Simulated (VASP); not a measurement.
# ZrHg (P4/mmm) in VASP: notebook, part 2 of 2

VASP 6.6.1.

## 3. Single point, r2SCAN

This run uses another cell than the first one, of 20.32 Å³/atom.

Contents of POSCAR:

```
ZrHg
1.0
    3.0973168300      0.0000000000      0.0000000000
    0.0000000000      3.0973168300      0.0000000000
    0.0000000000      0.0000000000      4.2369268500
Zr Hg
1 1
Direct
    0.5000000000      0.5000000000      0.5000000000
    0.0000000000      0.0000000000      0.0000000000
```

Contents of INCAR.step1:

```
SYSTEM = ZrHg
ALGO = Normal ; EDIFF = 1E-5
ENCUT = 600 ; GGA = PE
GGA_COMPAT = .FALSE. ; ISMEAR = -1
LASPH = .TRUE. ; LCHARG = .FALSE.
LREAL = .FALSE. ; LWAVE = .TRUE.
NBANDS = 23 ; NELM = 120
PREC = Accurate ; SIGMA = 0.1
```

Contents of INCAR.step2:

```
SYSTEM = ZrHg
ALGO = Normal ; EDIFF = 1E-6
ENCUT = 600 ; GGA_COMPAT = .FALSE.
ISIF = 2 ; ISMEAR = -1
ISTART = 1 ; LASPH = .TRUE.
LCHARG = .FALSE. ; LMIXTAU = .TRUE.
LREAL = .FALSE. ; LWAVE = .FALSE.
METAGGA = R2SCAN ; NBANDS = 23
NELM = 120 ; PREC = Accurate
SIGMA = 0.1
```

Contents of KPOINTS:

```
k-points
0
G
  11 11 8
  0 0 0
```

Potentials or basis: VASP PAW PBE potentials, release 64 (Zr_sv, Hg_sv_GW).

Started as:

```bash
$ cat potpaw_PBE.64/Zr_sv/POTCAR potpaw_PBE.64/Hg_sv_GW/POTCAR > POTCAR
$ cp INCAR.step1 INCAR
$ mpirun -np 1 vasp_std > vasp.out
$ cp INCAR.step2 INCAR
$ mpirun -np 1 vasp_std > vasp.out
```

OUTCAR:

```text
SYSTEM = ZrHg
   EDIFF = 1E-6
   ENCUT = 600
   ISIF = 2
   ISMEAR = -1
   ISTART = 1
   LASPH = .TRUE.
   LREAL = .FALSE.
   METAGGA = R2SCAN
   NELM = 120
   PREC = Accurate

 ion  position               nearest neighbor table
   1  0.500  0.500  0.500-   2 3.05   2 3.05   2 3.05   2 3.05   2 3.05   2 3.05   2 3.05   2 3.05

   2  0.000  0.000  0.000-   1 3.05   1 3.05   1 3.05   1 3.05   1 3.05   1 3.05   1 3.05   1 3.05

  LATTYP: Found a simple tetragonal cell.
 ALAT       =     3.0973168300
 C/A-ratio  =     1.3679345971

  Lattice vectors:

 A1 = (   3.0973168300,   0.0000000000,   0.0000000000)
 A2 = (   0.0000000000,   3.0973168300,   0.0000000000)
 A3 = (   0.0000000000,   0.0000000000,   4.2369268500)

Analysis of symmetry for initial positions (statically):
=====================================================================
 Subroutine PRICEL returns:
 Original cell was already a primitive cell.

 Routine SETGRP: Setting up the symmetry group for a
 simple tetragonal supercell.

 Subroutine GETGRP returns: Found 16 space group operations
 (whereof 16 operations were pure point group operations)
 out of a pool of 16 trial point group operations.

The static configuration has the point symmetry D_4h.

[... 158 lines left out ...]
  energy without entropy =      -72.47436166  energy(sigma->0) =      -72.50203164

 E-fermi :   9.2567     XC(G=0): -13.0007

 val. band max:        9.2488341354   @ k =   0.3636   0.0000   0.3750
 cond. band min:       9.2570931073   @ k =   0.2727   0.2727   0.3750
 fundamental gap:      0.0082589719
 Fermi energy:         9.2567305457

 k-point     1 :       0.0000    0.0000    0.0000
  band No.  band energies     occupation
      1    -108.8071      2.00000
      2     -56.5000      2.00000
      3     -56.4805      2.00000
      4     -56.4805      2.00000
      5     -41.3681      2.00000
      6     -18.8605      2.00000
[... 613 lines left out ...]
     22      19.6773      0.00000
     23      19.8824      0.00000

 [... further k-points ...]

------------------------ aborting loop because EDIFF is reached ----------------------------------------

  FORCE on cell =-STRESS in cart. coord.  units (eV):
  Direction    XX          YY          ZZ          XY          YZ          ZX
  --------------------------------------------------------------------------------------
  -------------------------------------------------------------------------------------
  Total        1.2089077      1.2089077      1.2161366      0.0000000     -0.0000000      0.0000000
  in kB       47.6520388     47.6520388     47.9369859      0.0000000     -0.0000000      0.0000000
  external PRESSURE =      47.7470212 kB  Pullay stress =       0.0000000 kB

 VOLUME and BASIS-vectors are now :
 -----------------------------------------------------------------------------
  energy-cutoff  :      600.00
  volume of cell :       40.65
      direct lattice vectors                 reciprocal lattice vectors
     3.097316830  0.000000000  0.000000000     0.322860093  0.000000000  0.000000000
     0.000000000  3.097316830  0.000000000     0.000000000  0.322860093  0.000000000
     0.000000000  0.000000000  4.236926850     0.000000000  0.000000000  0.236020124

 POSITION                                       TOTAL-FORCE (eV/Angst)
 -----------------------------------------------------------------------------------
      1.54866      1.54866      2.11846         0.000000      0.000000      0.000000
      0.00000      0.00000      0.00000         0.000000      0.000000      0.000000
 -----------------------------------------------------------------------------------
    total drift:                               -0.000000      0.000000      0.000000

  FREE ENERGIE OF THE ION-ELECTRON SYSTEM (eV)
  ---------------------------------------------------
  free  energy   TOTEN  =       -72.5297016266 eV

  energy  without entropy=      -72.4743616559  energy(sigma->0) =      -72.50203164
```

Run time: 3.3 min. Hardware: 1 thread of Intel Xeon 6975P-C (Granite Rapids), shared host; peak memory 0.29 GiB.

What came out:

* Free energy: -72.5297 eV
* Pressure: 4.8 GPa
* Band gap on the k mesh: zero (bands 16 and 17 overlap by 1.47 eV)

Levels at points of the mesh, in eV from the Fermi level:
```tsv
k point	band 13	band 14	band 15	band 16	band 17	band 18	band 19	band 20
(0.00, 0.00, 0.00)	-7.51	-7.04	-0.98	-0.61	1.33	3.69	3.69	4.91
(0.00, 0.00, 0.50)	-7.02	-6.75	-4.79	-1.35	1.29	2.24	2.24	4.80
```

Caveat: the cell stands under pressure; the PAW data sets were made with another functional, which shifts forces and pressure a little; spin-orbit coupling is left out, which moves the levels of the heavy elements.

## 4. Single point, r2SCAN

This run uses another cell than the first one, of 20.75 Å³/atom.

Contents of POSCAR:

```
ZrHg
1.0
    3.1186783100      0.0000000000      0.0000000000
    0.0000000000      3.1186783100      0.0000000000
    0.0000000000      0.0000000000      4.2661479600
Zr Hg
1 1
Direct
    0.5000000000      0.5000000000      0.5000000000
    0.0000000000      0.0000000000      0.0000000000
```

Contents of INCAR.step1:

```
  ALGO = Normal
  EDIFF = 1E-5
  ENCUT = 600
  GGA = PE
  GGA_COMPAT = F
  ISMEAR = -1
  LASPH = T
  LCHARG = F
  LREAL = F
  LWAVE = T
  NBANDS = 23
  NELM = 120
  PREC = Accurate
  SIGMA = 0.1
```

Contents of INCAR.step2:

```
  ALGO = Normal
  EDIFF = 1E-6
  ENCUT = 600
  GGA_COMPAT = F
  ISIF = 2
  ISMEAR = -1
  ISTART = 1
  LASPH = T
  LCHARG = F
  LMIXTAU = T
  LREAL = F
  LWAVE = F
  METAGGA = R2SCAN
  NBANDS = 23
  NELM = 120
  PREC = Accurate
  SIGMA = 0.1
```

Contents of KPOINTS:

```
k-points
0
Gamma
  11 11 8
```

Started as:

```bash
$ cat potpaw_PBE.64/Zr_sv/POTCAR potpaw_PBE.64/Hg_sv_GW/POTCAR > POTCAR
$ cp INCAR.step1 INCAR
$ mpirun -np 1 vasp_std > vasp.out
$ cp INCAR.step2 INCAR
$ mpirun -np 1 vasp_std > vasp.out
```

It took 12 min on 1 thread of Intel Xeon Platinum 8175M at 2.50GHz (Skylake/Cascade Lake), shared host; peak memory 0.29 GiB.

Results (log left out):

```yaml
Free_energy: -72.5484 eV
Pressure: 2.2 GPa
Band_gap_on_the_k_mesh: zero (bands 16 and 17 overlap by 1.42 eV)
```

Stress tensor (GPa, compression positive):
```
2.23 0.00 0.00
0.00 2.23 0.00
0.00 0.00 2.00
```

Levels at points of the mesh, in eV from the Fermi level:
```csv
k point,band 13,band 14,band 15,band 16,band 17,band 18,band 19,band 20
"(0.00, 0.00, 0.00)",-7.44,-7.00,-0.96,-0.61,1.29,3.60,3.60,4.80
"(0.00, 0.00, 0.50)",-6.98,-6.70,-4.74,-1.30,1.28,2.21,2.21,4.70
```

Caveat: the PAW data sets were made with another functional, which shifts forces and pressure a little; spin-orbit coupling is left out, which moves the levels of the heavy elements.

## 5. Summary

| cell | gap on the mesh (eV) | pressure (GPa) |
| --- | --- | --- |
| a = 3.076, b = 3.076, c = 4.207 Å, 2 atoms | none | 7.7 |
| a = 3.097, b = 3.097, c = 4.237 Å, 2 atoms | none | 4.8 |
| a = 3.119, b = 3.119, c = 4.266 Å, 2 atoms | none | 2.2 |

Alike in all rows: task single point; level r2SCAN; potentials or basis VASP PAW PBE potentials, release 64 (Zr_sv, Hg_sv_GW); no spin polarisation; k mesh 11 × 11 × 8; cutoff (eV) 600; smearing fermi-dirac 0.1 eV.

Caveats: the PAW data sets were made with another functional, which shifts forces and pressure a little; spin-orbit coupling is left out, which moves the levels of the heavy elements; the cell stands under pressure (at least some runs).

Total energies depend on the potentials used, so only differences within one code and one set of settings carry meaning.
